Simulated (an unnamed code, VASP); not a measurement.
**Cross-check of AlNi3 between VASP and the unnamed code**

One calculation is typed for both programs; each brings its own data sets. How far apart do they land? The cell is taken from a series of runs on this material, whose earlier steps may have relaxed, scaled, displaced or heated it; both programs get it as it stands.

Program: the unnamed code. Level of theory: plane waves, with VASP 6.6.1 beside it; PBE. Results are calculated unless marked as measured.

## Step 1: Starting point

The structure is cubic, space group Pm-3m (No. 221). Conventional cell: a = 3.298 Å, b = 3.298 Å, c = 3.298 Å, α = 90.00°, β = 90.00°, γ = 90.00°. Al has 12 Ni at 2.33 Å nearest. Ni has 4 Al at 2.33 Å and 8 Ni at 2.33 Å nearest. Farther neighbours are not listed.

## Step 2: unnamed code: single point, PBE, pair 1

The unnamed code runs on its PAW soft_1 files.

With cell and atoms fixed, the geometry can't cause a difference; cores, projectors, grids and the points listed under the comparison can.

Input file input.yaml:

```yaml
crystal:
  lattice:
    - [3.29754457, 0.0, 0.0]
    - [0.0, 3.29754457, 0.0]
    - [0.0, 0.0, 3.29754457]
  atoms:
    - { symbol: Al, position: [0.0, 0.0, 0.0] }
    - { symbol: Ni, position: [0.0, 0.5, 0.5], spin: 0.3 }
    - { symbol: Ni, position: [0.5, 0.0, 0.5], spin: 0.3 }
    - { symbol: Ni, position: [0.5, 0.5, 0.0], spin: 0.3 }
magnetization:
  spin_polarized: true
kpoints:
  mp_grid: { grid: [12, 12, 12] }
hamiltonian:
  xc: pbe
  pseudopotentials: { kind: paw, paw: { folder: soft_1 } }
scf:
  occupations: { method: fermi_dirac, width: 0.05 }
  max_iter: 120
  convergence: { dr2_threshold: 1.0e-08 }
  lower_state_search: "off"
basis:
  ecutwfc: 420.0
output:
  stress: true
```

Started as:

```bash
> dft run input.yaml --threads 1 --pin off --max-ram 2560MiB --backend cpu --events-out ev --progress --plain --runs-dir out
```

Numbers of over 12 decimals in the logs are rounded to 6 here.

Output:

```text
Warning: output.stress: scf.convergence.dr2_threshold = 1e-8 eV is looser than the 4e-10 eV advised for a printed stress (1e-10 eV for each atom of the cell: 4). What an SCF threshold leaves in a stress goes as its square root, and in the free energy as the threshold itself, and one threshold admits the most on a small cell: [figures from the program's tests cut] Set scf.convergence.dr2_threshold to 4e-10 eV or tighter. The threshold is an SCF's pass mark: one that does not reach it within its budget of iterations ends unconverged, or closes short of it on a stop that the run arms, and scf.convergence.dr2_threshold's page says what that costs each kind of run
Engine: dft, x86_64-unknown-linux-gnu
Pseudopotentials: kind: paw
Pseudopotential: Al, paw, valence charge 3, recommended cutoff 420 eV (normal), soft_1/Al.paw
Pseudopotential: Ni, paw, valence charge 18, recommended cutoff 420 eV (normal), soft_1/Ni.paw
Functional definition: PBE
  parameter kappa = 0.804
  parameter beta = 0.066725
  exchange = pbe_x(kappa = kappa, mu = beta*pi^2/3)
  correlation = pbe_c(beta = beta)
Crystal: 4 atoms, lattice volume = 35.857 Å³
Basis set: ecut = 420 eV, 739 PW (Γ)
Bands: 35, of which v1, the nominal top of the filled ones, is band 29 counted from 1 (28 counted from 0)
Symmetry: 48 space group operations
Space group: Pm-3m (ITA 221), of the structure as read, at distance tolerance 3.3e-5 Å
Magnetic group: BNS 221.92 (UNI 1594), of the structure as read, at distance tolerance 3.3e-5 Å
k-points: 84 of 1728
Non-local potential: Al, projectors of the file, l = 0: 2, l = 1: 2, l = 2: 1
Non-local potential: Ni, projectors of the file, l = 0: 3, l = 1: 2, l = 2: 3, l = 3: 1
PAW form: soft (Blöchl's): semilocal exchange-correlation on the pseudo side does not see the compensation charge
PAW one-centre angular grid: Al, 110 points (default); XC on 64 Gauss nodes
PAW one-centre angular grid: Ni, 590 points (default); XC on 64 Gauss nodes
Initial density: superposition of atomic densities (chi_scale 0.1, normalization cell)
Starting moments: Σ|m| = 0.9 μB on 3 of 4 sites
Initial wavefunctions: pseudopotential atomic-orbital guess
Functional: x = pbe(κ = 0.804, μ = 0.219515), c = pbe(β = 0.066725)
iter 1 solved again at ethr=8.41e-4 eV; its pass at ethr=3.10e-3 eV (dr2=4.79e-1 eV) is discarded
SCF iter   1: F=—  HF=-18057.041900 eV  |F-HF|=—  |Δ(HF+E_count)|=         —  Δρ=2.45e-2 (↑1.87e-2 ↓2.45e-2)  dr2=4.78e-1  dr2_m=5.39e-2  M=0.496 μB ∫|m|=0.560 μB  β_m=0.30  ethr=8.41e-4  ⟨swp⟩=1.0  Hψ=29308  notcnv=0
preconditioner: auto → Kerker (q_TF=auto, 2.947 Å⁻¹)  [metal: Δε(μ)=0.001 eV  Ē_g=9.325 eV  σ=0.050 eV  W_gap=0.01  n_scr=18 (ndim 8)  ℏωp=35.6 eV  f_vac=0.000  D(μ)=3.46/eV (n_scr^D=32)]
spin=Collinear: Kerker preconditioning applied to the charge; magnetization (m = ρ↑ − ρ↓) channel mixes plain (no charge-response kernel on spin).
SCF iter   2: F=—  HF=-18056.915377 eV  |F-HF|=—  |Δ(HF+E_count)|=   1.27e-1  Δρ=1.81e-2 (↑1.65e-2 ↓1.81e-2)  dr2=3.32e-1  dr2_m=3.10e-2  M=0.478 μB ∫|m|=0.550 μB  β_m=0.30  ethr=8.39e-4  ⟨swp⟩=2.2  Hψ=6946  notcnv=0
SCF iter   3: F=—  HF=-18056.711178 eV  |F-HF|=—  |Δ(HF+E_count)|=   2.04e-1  Δρ=1.21e-2 (↑6.95e-3 ↓1.21e-2)  dr2=5.97e-2  dr2_m=1.75e-2  M=0.464 μB ∫|m|=0.543 μB  β_m=0.30  ethr=5.82e-4  ⟨swp⟩=3.0  Hψ=11162  notcnv=0
SCF iter   4: F=—  HF=-18056.712922 eV  |F-HF|=—  |Δ(HF+E_count)|=   1.74e-3  Δρ=9.57e-3 (↑7.36e-3 ↓9.57e-3)  dr2=2.08e-2  dr2_m=1.01e-2  M=0.454 μB ∫|m|=0.537 μB  β_m=0.30  ethr=1.05e-4  ⟨swp⟩=2.1  Hψ=8901  notcnv=0  defer=88
SCF iter   5: F=—  HF=-18056.672773 eV  |F-HF|=—  |Δ(HF+E_count)|=   4.01e-2  Δρ=6.20e-3 (↑6.20e-3 ↓2.55e-3)  dr2=3.93e-3  dr2_m=5.73e-3  M=0.448 μB ∫|m|=0.533 μB  β_m=0.30  ethr=3.65e-5  ⟨swp⟩=3.0  Hψ=12337  notcnv=0  defer=101
SCF iter   6: F=—  HF=-18056.675887 eV  |F-HF|=—  |Δ(HF+E_count)|=   3.11e-3  Δρ=5.68e-3 (↑5.68e-3 ↓1.74e-3)  dr2=5.70e-3  dr2_m=3.56e-3  M=0.440 μB ∫|m|=0.527 μB  β_m=0.30  ethr=6.90e-6  ⟨swp⟩=1.1  Hψ=6066  notcnv=0  defer=101
SCF iter   7: F=—  HF=-18056.675447 eV  |F-HF|=—  |Δ(HF+E_count)|=   4.41e-4  Δρ=4.61e-3 (↑1.69e-3 ↓4.61e-3)  dr2=2.80e-3  dr2_m=2.38e-3  M=0.431 μB ∫|m|=0.520 μB  β_m=0.30  ethr=6.90e-6  ⟨swp⟩=2.0  Hψ=9489  notcnv=0  defer=102
SCF iter   8: F=—  HF=-18056.675752 eV  |F-HF|=—  |Δ(HF+E_count)|=   3.06e-4  Δρ=2.32e-3 (↑2.10e-3 ↓2.32e-3)  dr2=3.34e-5  dr2_m=1.58e-3  M=0.425 μB ∫|m|=0.515 μB  β_m=0.30  ethr=4.91e-6  ⟨swp⟩=1.8  Hψ=6285  notcnv=0  defer=102
Mixer restart at iter 8: flushing history
spin-set hold released at iteration 8 (site moments contracting): the magnetisation degrees of freedom join the quasi-Newton model from the next iteration; the mixer history was flushed
SCF iter   9: F=—  HF=-18056.675934 eV  |F-HF|=—  |Δ(HF+E_count)|=   1.81e-4  Δρ=1.99e-3 (↑1.70e-3 ↓1.99e-3)  dr2=2.14e-5  dr2_m=1.11e-3  M=0.419 μB ∫|m|=0.509 μB  β_m=0.45  ethr=5.86e-8  ⟨swp⟩=2.6  Hψ=10393  notcnv=0  defer=102
SCF iter  10: F=—  HF=-18056.676250 eV  |F-HF|=—  |Δ(HF+E_count)|=   3.16e-4  Δρ=9.72e-4 (↑8.20e-4 ↓9.72e-4)  dr2=7.10e-6  dr2_m=2.64e-4  M=0.397 μB ∫|m|=0.487 μB  β_m=0.82  ethr=3.76e-8  ⟨swp⟩=2.5  Hψ=10930  notcnv=0  defer=102
SCF iter  11: F=—  HF=-18056.676365 eV  |F-HF|=—  |Δ(HF+E_count)|=   1.16e-4  Δρ=6.91e-4 (↑6.91e-4 ↓2.63e-4)  dr2=3.62e-5  dr2_m=7.28e-5  M=0.368 μB ∫|m|=0.452 μB  β_m=0.91  ethr=1.25e-8  ⟨swp⟩=2.4  Hψ=11080  notcnv=0  defer=102
SCF iter  12: F=—  HF=-18056.676430 eV  |F-HF|=—  |Δ(HF+E_count)|=   6.51e-5  Δρ=5.61e-4 (↑2.96e-4 ↓5.61e-4)  dr2=1.25e-5  dr2_m=5.96e-5  M=0.352 μB ∫|m|=0.432 μB  β_m=0.38  ethr=1.25e-8  ⟨swp⟩=2.5  Hψ=11376  notcnv=0  defer=102
SCF iter  13: F=—  HF=-18056.676454 eV  |F-HF|=—  |Δ(HF+E_count)|=   2.30e-5  Δρ=5.23e-4 (↑5.23e-4 ↓1.39e-4)  dr2=4.48e-5  dr2_m=2.51e-5  M=0.338 μB ∫|m|=0.414 μB  β_m=0.36  ethr=1.25e-8  ⟨swp⟩=2.6  Hψ=11642  notcnv=0  defer=102
SCF iter  14: F=—  HF=-18056.676527 eV  |F-HF|=—  |Δ(HF+E_count)|=   7.37e-5  Δρ=1.95e-4 (↑1.41e-4 ↓1.95e-4)  dr2=1.09e-6  dr2_m=9.08e-6  M=0.305 μB ∫|m|=0.372 μB  β_m=0.82  ethr=1.25e-8  ⟨swp⟩=2.8  Hψ=11551  notcnv=0  defer=102
SCF iter  15: F=—  HF=-18056.676578 eV  |F-HF|=—  |Δ(HF+E_count)|=   5.07e-5  Δρ=2.20e-4 (↑3.69e-5 ↓2.20e-4)  dr2=9.51e-6  dr2_m=3.68e-6  M=0.263 μB ∫|m|=0.320 μB  β_m=0.91  ethr=1.91e-9  ⟨swp⟩=3.0  Hψ=14771  notcnv=0  defer=102
SCF iter  16: F=—  HF=-18056.676591 eV  |F-HF|=—  |Δ(HF+E_count)|=   1.28e-5  Δρ=5.67e-5 (↑5.67e-5 ↓3.20e-5)  dr2=2.17e-7  dr2_m=6.20e-7  M=0.233 μB ∫|m|=0.284 μB  β_m=0.95  ethr=1.91e-9  ⟨swp⟩=3.0  Hψ=12602  notcnv=0  defer=102
SCF iter  17: F=—  HF=-18056.676593 eV  |F-HF|=—  |Δ(HF+E_count)|=   2.01e-6  Δρ=2.36e-5 (↑2.36e-5 ↓1.46e-5)  dr2=4.20e-8  dr2_m=1.15e-7  M=0.221 μB ∫|m|=0.269 μB  β_m=0.98  ethr=3.80e-10  ⟨swp⟩=3.0  Hψ=12779  notcnv=0  defer=102
SCF iter  18: F=-18056.676593 eV  HF=-18056.676593 eV  |F-HF|=4.84e-10  |Δ(HF+E_count)|=   4.43e-7  Δρ=1.67e-6 (↑1.67e-6 ↓1.60e-6)  dr2=1.61e-9  dr2_m=6.65e-11  M=0.212 μB ∫|m|=0.258 μB  ethr=1.75e-11  ⟨swp⟩=3.7  Hψ=31494  notcnv=0
SCF 1 converged in 18 iterations: F = -18056.676593 eV  dr2 = 1.61e-9
  greatest PAW one-centre occupation: 1.000 electrons in one spin orbital (limit 2), on the Ni atom at site 2 (counted from 0), in its partial waves of l = 1
SCF converged after 18 iterations
Magnetization: 0.2120 μB (28.6060 up, 28.3940 down)
Absolute magnetization: 0.2575 μB (∫|ρ↑−ρ↓|, with the PAW one-centre terms)
Spin contamination: 0.0025 ħ² per cell (⟨S²⟩ above its minimum at these occupations)
Per-site moments (μB) at R_I (Å): [(-0.00420059, 0.961833), (0.077537, 0.961833), (0.077537, 0.961833), (0.077537, 0.961833)]
Free energy (F): -18056.676593 eV
Harris-Foulkes:  -18056.676593 eV  (|F-HF|=4.84e-10)
Internal energy: -18056.644914 eV  (E = F + TS)
E sigma→0 (E₀):  -18056.660754 eV
Entropy (-TS):   -0.031679 eV (-7.920 meV/atom)
Fermi energy:    20.703447 eV
--- Per-component energies (eV) ---
  E_band       = -689.593227
  E_kinetic    = 1072.382791
  E_local      = -8855.764231  (includes V_loc(G=0)·N_el)
  E_nonlocal   = -342.799203
  E_hartree    = 4862.207827
  E_xc         = -387.996687
  E_vxc        = -481.743317  (∫ρ·V_xc dr)
  E_paw        = -5442.853303  (= ΣΔE_a)
  E_vpaw       = -1806.082335  (= ΣTr[D̂ρ^β])
  E_aug_tail   = 0.002351  (compensation charges beyond the density's cutoff)
  E_ewald      = -8961.824459
  E_smearing   = -0.031679  (= −TS)
  E_closure    = 0.000000  (closes the sum)
  Σ components = -18056.676593   (vs F -18056.676593, Δ=0.00e0)
--- Stress (GPa, compression-positive) ---
       72.897469      -0.000000       0.000000
       -0.000000      72.897469       0.000000
        0.000000       0.000000      72.897469
  P = ⅓ Tr σ = 72.8975 GPa (728.975 kbar)
```

The job ended after 42 s (1 thread of Intel Xeon at 2.50GHz (Skylake/Cascade Lake), shared host; peak memory 0.42 GiB).

Reading the cycles: dr2 is the Hartree energy of the density residual (eV), the measure of convergence; HF is the Harris–Foulkes estimate of the energy, which meets the free energy F at convergence.

The run ends at a pressure of 72.90 GPa.

## Step 3: VASP: single point, PBE, pair 1

The same cell, functional, mesh and smearing now go to VASP, with its own data sets.

Lines of VASP's logs that name or quote its potential files are left out.

Input file INCAR:

```
SYSTEM = AlNi3
PREC = Accurate
ENCUT = 600
EDIFF = 1E-06
NELM = 200
ISMEAR = -1
SIGMA = 0.05
LREAL = .FALSE.
ALGO = Normal
GGA = PE
NBANDS = 25
ISPIN = 2
MAGMOM = -0 0.08 0.08 0.08
LASPH = .TRUE.
LMAXMIX = 4
LORBIT = 11
LWAVE = .FALSE.
LCHARG = .FALSE.
ISIF = 2
GGA_COMPAT = .FALSE.
KPAR = 2
```

Input file POSCAR:

```
AlNi3
1.0
    3.2975445700      0.0000000000      0.0000000000
    0.0000000000      3.2975445700      0.0000000000
    0.0000000000      0.0000000000      3.2975445700
Al Ni
1 3
Direct
    0.0000000000      0.0000000000      0.0000000000
    0.0000000000      0.5000000000      0.5000000000
    0.5000000000      0.0000000000      0.5000000000
    0.5000000000      0.5000000000      0.0000000000
```

Input file KPOINTS:

```
Automatic mesh
0
Gamma
12 12 12
0 0 0
```

PAW data sets: Al and Ni (PBE family, release 64).

Started as:

```bash
> mpirun -np 2 vasp_std
```

Output:

```text
[banner, memory and clock lines left out]
running    2 mpi-ranks, on    1 nodes
 distrk:  each k-point on    1 cores,    2 groups
 distr:  one band on    1 cores,    1 groups

 POSCAR found type information on POSCAR AlNi
 POSCAR found :  2 types and       4 ions
 LDA part: xc-table for (Slater+PW92), standard interpolation
 POSCAR, INCAR and KPOINTS ok, starting setup
 FFT: planning ... GRIDC
 FFT: planning ... GRID_SOFT
 FFT: planning ... GRID
 WAVECAR not read
 entering main loop
       N       E                     dE             d eps       ncg     rms          rms(c)
DAV:   1     0.210493686152E+03    0.21049E+03   -0.15558E+04  8656   0.200E+03
DAV:   2    -0.125883377430E+02   -0.22308E+03   -0.20829E+03  8420   0.345E+02
DAV:   3    -0.244257179920E+02   -0.11837E+02   -0.11285E+02  9598   0.104E+02
DAV:   4    -0.246224403141E+02   -0.19672E+00   -0.19651E+00 10048   0.123E+01
DAV:   5    -0.246290748284E+02   -0.66345E-02   -0.66341E-02 10583   0.208E+00    0.237E+01
DAV:   6    -0.233131529381E+02    0.13159E+01   -0.29908E+01  9869   0.106E+02    0.158E+01
DAV:   7    -0.203175586532E+02    0.29956E+01   -0.96594E+00  9889   0.562E+01    0.477E+00
DAV:   8    -0.201971438296E+02    0.12041E+00   -0.17979E-01 11568   0.485E+00    0.161E+00
DAV:   9    -0.201755685579E+02    0.21575E-01   -0.14890E-02 12173   0.184E+00    0.188E-01
DAV:  10    -0.201755573890E+02    0.11169E-04   -0.14701E-03  8820   0.344E-01    0.135E-01
DAV:  11    -0.201755243906E+02    0.32998E-04   -0.60292E-05 11473   0.615E-02    0.755E-02
DAV:  12    -0.201755230422E+02    0.13484E-05   -0.73330E-06 10015   0.234E-02    0.164E-02
DAV:  13    -0.201755201079E+02    0.29342E-05   -0.18217E-06  7062   0.247E-02    0.609E-03
DAV:  14    -0.201755195404E+02    0.56752E-06   -0.34208E-07  4433   0.695E-03
   1 F= -.20175520E+02 E0= -.20159355E+02  d E =-.323284E-01  mag=     0.0263
```

Hardware: 2 MPI ranks of Intel Xeon 6975P-C (Granite Rapids), shared host.

OUTCAR, selected parts (step 3):

```text
ion  position               nearest neighbor table
   1  0.000  0.000  0.000-   2 2.33   3 2.33   4 2.33   2 2.33   3 2.33   2 2.33   4 2.33   2 2.33
                             3 2.33   4 2.33   3 2.33   4 2.33
   2  0.000  0.500  0.500-   1 2.33   3 2.33   4 2.33   1 2.33   4 2.33   1 2.33   3 2.33   1 2.33
                             3 2.33   4 2.33   4 2.33   3 2.33
   3  0.500  0.000  0.500-   1 2.33   2 2.33   4 2.33   1 2.33   4 2.33   2 2.33   4 2.33   4 2.33
                             1 2.33   2 2.33   1 2.33   2 2.33
   4  0.500  0.500  0.000-   1 2.33   2 2.33   3 2.33   2 2.33   3 2.33   1 2.33   3 2.33   3 2.33
                             1 2.33   2 2.33   2 2.33   1 2.33

  LATTYP: Found a simple cubic cell.
 ALAT       =     3.2975445700

 Subroutine GETGRP returns: Found 48 space group operations
 (whereof 48 operations were pure point group operations)

The static configuration has the point symmetry O_h .

 Found     84 irreducible k-points:

   k-points           NKPTS =     84   k-points in BZ     NKDIM =     84   number of bands    NBANDS=     25

   dimension x,y,z NGX =    28 NGY =   28 NGZ =   28
   dimension x,y,z NGXF=    56 NGYF=   56 NGZF=   56

   ENCUT  =  600.0 eV  44.10 Ry    6.64 a.u.   6.59  6.59  6.59*2*pi/ulx,y,z

   NELECT =      33.0000    total number of electrons

 k-points in reciprocal lattice and weights: Automatic mesh
   0.00000000  0.00000000  0.00000000       0.001
   0.08333333  0.00000000  0.00000000       0.003
   0.16666667  0.00000000  0.00000000       0.003
   0.25000000  0.00000000  0.00000000       0.003
   0.33333333  0.00000000  0.00000000       0.003
   0.41666667  0.00000000  0.00000000       0.003
   0.50000000  0.00000000  0.00000000       0.002
   0.08333333  0.08333333  0.00000000       0.007
   0.16666667  0.08333333  0.00000000       0.014
[...]
0.50000000  0.50000000  0.41666667       0.003
   0.50000000  0.50000000  0.50000000       0.001

 average (electrostatic) potential at core
       1 -66.3028       2 -78.5756       3 -78.5756       4 -78.5756

 E-fermi :  12.9770

 spin component 1
 k-point     1 :       0.0000    0.0000    0.0000
  band No.  band energies     occupation
    ...
      9      11.2556      1.00000
     10      11.2556      1.00000
     11      12.3755      0.99999
     12      12.3755      0.99999
     13      12.8787      0.87728
     14      13.2320      0.00606
     15      13.2320      0.00606
     16      13.2320      0.00606
     17      13.9214      0.00000
     18      13.9214      0.00000
    ...

 k-point     2 :       0.0833    0.0000    0.0000
  band No.  band energies     occupation
    ...
     11      12.3070      1.00000
     12      12.3770      0.99999
     13      12.8337      0.94619
     14      12.8772      0.88029
     15      12.8772      0.88029
     16      13.2321      0.00604
     17      13.5621      0.00001
     18      14.3980      0.00000
     19      14.3980      0.00000
     20      20.9219      0.00000
    ...

 k-point     3 :       0.1667    0.0000    0.0000
  band No.  band energies     occupation
    ...
     12      12.3769      0.99999
     13      12.4216      0.99999
     14      12.4216      0.99999
     15      12.7037      0.99579
     16      12.8104      0.96548
     17      13.2325      0.00601
     18      15.2122      0.00000
     19      15.2122      0.00000
     20      20.8154      0.00000
     21      21.7714      0.00000
    ...

 k-point     4 :       0.2500    0.0000    0.0000
  band No.  band energies     occupation
    ...
     12      12.0527      1.00000
     13      12.0527      1.00000
     14      12.2184      1.00000
     15      12.3363      1.00000
     16      12.5323      0.99986
     17      13.2329      0.00595
     18      16.1584      0.00000
     19      16.1584      0.00000
     20      20.6561      0.00000
     21      22.0758      0.00000
    ...

 k-point     5 :       0.3333    0.0000    0.0000
  band No.  band energies     occupation
    ...
     12      11.7788      1.00000
     13      11.7788      1.00000
     14      11.8559      1.00000
     15      12.1285      1.00000
     16      12.4686      0.99996
     17      13.2333      0.00590
     18      17.2107      0.00000
     19      17.2107      0.00000
     20      20.4804      0.00000
     21      22.3399      0.00000
    ...

 k-point     6 :       0.4167    0.0000    0.0000
  band No.  band energies     occupation
    ...
     12      11.5973      1.00000
     13      11.6064      1.00000
     14      11.6064      1.00000
     15      11.8680      1.00000
     16      12.4651      0.99996
     17      13.2337      0.00586
     18      18.3562      0.00000
     19      18.3562      0.00000
     20      20.3413      0.00000
     21      20.9712      0.00000
    ...

  Total       16.2094891     16.2094891     16.2094891     -0.0000000      0.0000000      0.0000000
  in kB      724.2823237    724.2823237    724.2823237     -0.0000000      0.0000000      0.0000000
  external PRESSURE =     724.2823237 kB  Pullay stress =       0.0000000 kB

  energy-cutoff  :      600.00
  volume of cell :       35.86
      direct lattice vectors                 reciprocal lattice vectors
     3.297544570  0.000000000  0.000000000     0.303255947  0.000000000  0.000000000
     0.000000000  3.297544570  0.000000000     0.000000000  0.303255947  0.000000000
     0.000000000  0.000000000  3.297544570     0.000000000  0.000000000  0.303255947

 POSITION                                       TOTAL-FORCE (eV/Angst)
 -----------------------------------------------------------------------------------
      0.00000      0.00000      0.00000         0.000000      0.000000      0.000000
      0.00000      1.64877      1.64877         0.000000      0.000000      0.000000
      1.64877      0.00000      1.64877         0.000000      0.000000      0.000000
      1.64877      1.64877      0.00000         0.000000      0.000000      0.000000
 -----------------------------------------------------------------------------------
    total drift:                                0.000000      0.000000      0.000000

  FREE ENERGIE OF THE ION-ELECTRON SYSTEM (eV)
  ---------------------------------------------------
  free  energy   TOTEN  =       -20.1755195404 eV

  energy  without entropy=      -20.1431911087  energy(sigma->0) =      -20.15935532

 total charge
# of ion       s       p       d       tot
------------------------------------------
    1        0.447   0.507   0.000   0.953
    2        0.610   0.763   8.534   9.907
    3        0.610   0.763   8.534   9.907
    4        0.610   0.763   8.534   9.907
--------------------------------------------------
tot          2.276   2.795  25.603  30.673

 magnetization (x)
# of ion       s       p       d       tot
------------------------------------------
    1       -0.000  -0.000   0.000  -0.000
    2       -0.000  -0.000   0.010   0.009
    3       -0.000  -0.000   0.010   0.009
    4       -0.000  -0.000   0.010   0.009
--------------------------------------------------
tot         -0.000  -0.002   0.029   0.027

[... 6 further parts left out ...]
```

The moments of VASP's start collapse, so its state is non-magnetic.

## Step 4: Comparison

Known differences besides the potentials themselves: VASP starts from the moments at which the unnamed code ended; the data sets hold 57 valence electrons in the unnamed code (on its PAW soft_1 files) and 33 in VASP; the cutoff is 420 eV in the unnamed code and 600 eV in VASP; site moments are counted in spheres of each program's own size. Total energies have different zeros and are not compared.

Both answers:

| quantity | unnamed code | VASP | difference |
| --- | --- | --- | --- |
| pressure (GPa) | 72.90 | 72.43 | +0.47 |
| total moment (μB) | 0.21 | 0.03 | +0.19 |
| moment on Ni2 (μB) | 0.08 | 0.01 | +0.07 |
| moment on Ni3 (μB) | 0.08 | 0.01 | +0.07 |
| moment on Ni4 (μB) | 0.08 | 0.01 | +0.07 |

(Part 1 of 2 ends here.)

[Lines on the potential files, build, host, timing and source positions are cut from VASP's logs without a mark.]

[Logs are printed without paths, hosts, clocks, repeated set-up lines and the standing remarks that a program may print on its own settings, such as how far it seeks lower states.]

[Hosts, paths, dates, database ids (printed as entryN), source tags and the programs' standing remarks are cut or masked in the printed files.]

[VASP runs that did not converge can be left out without a line of their own.]
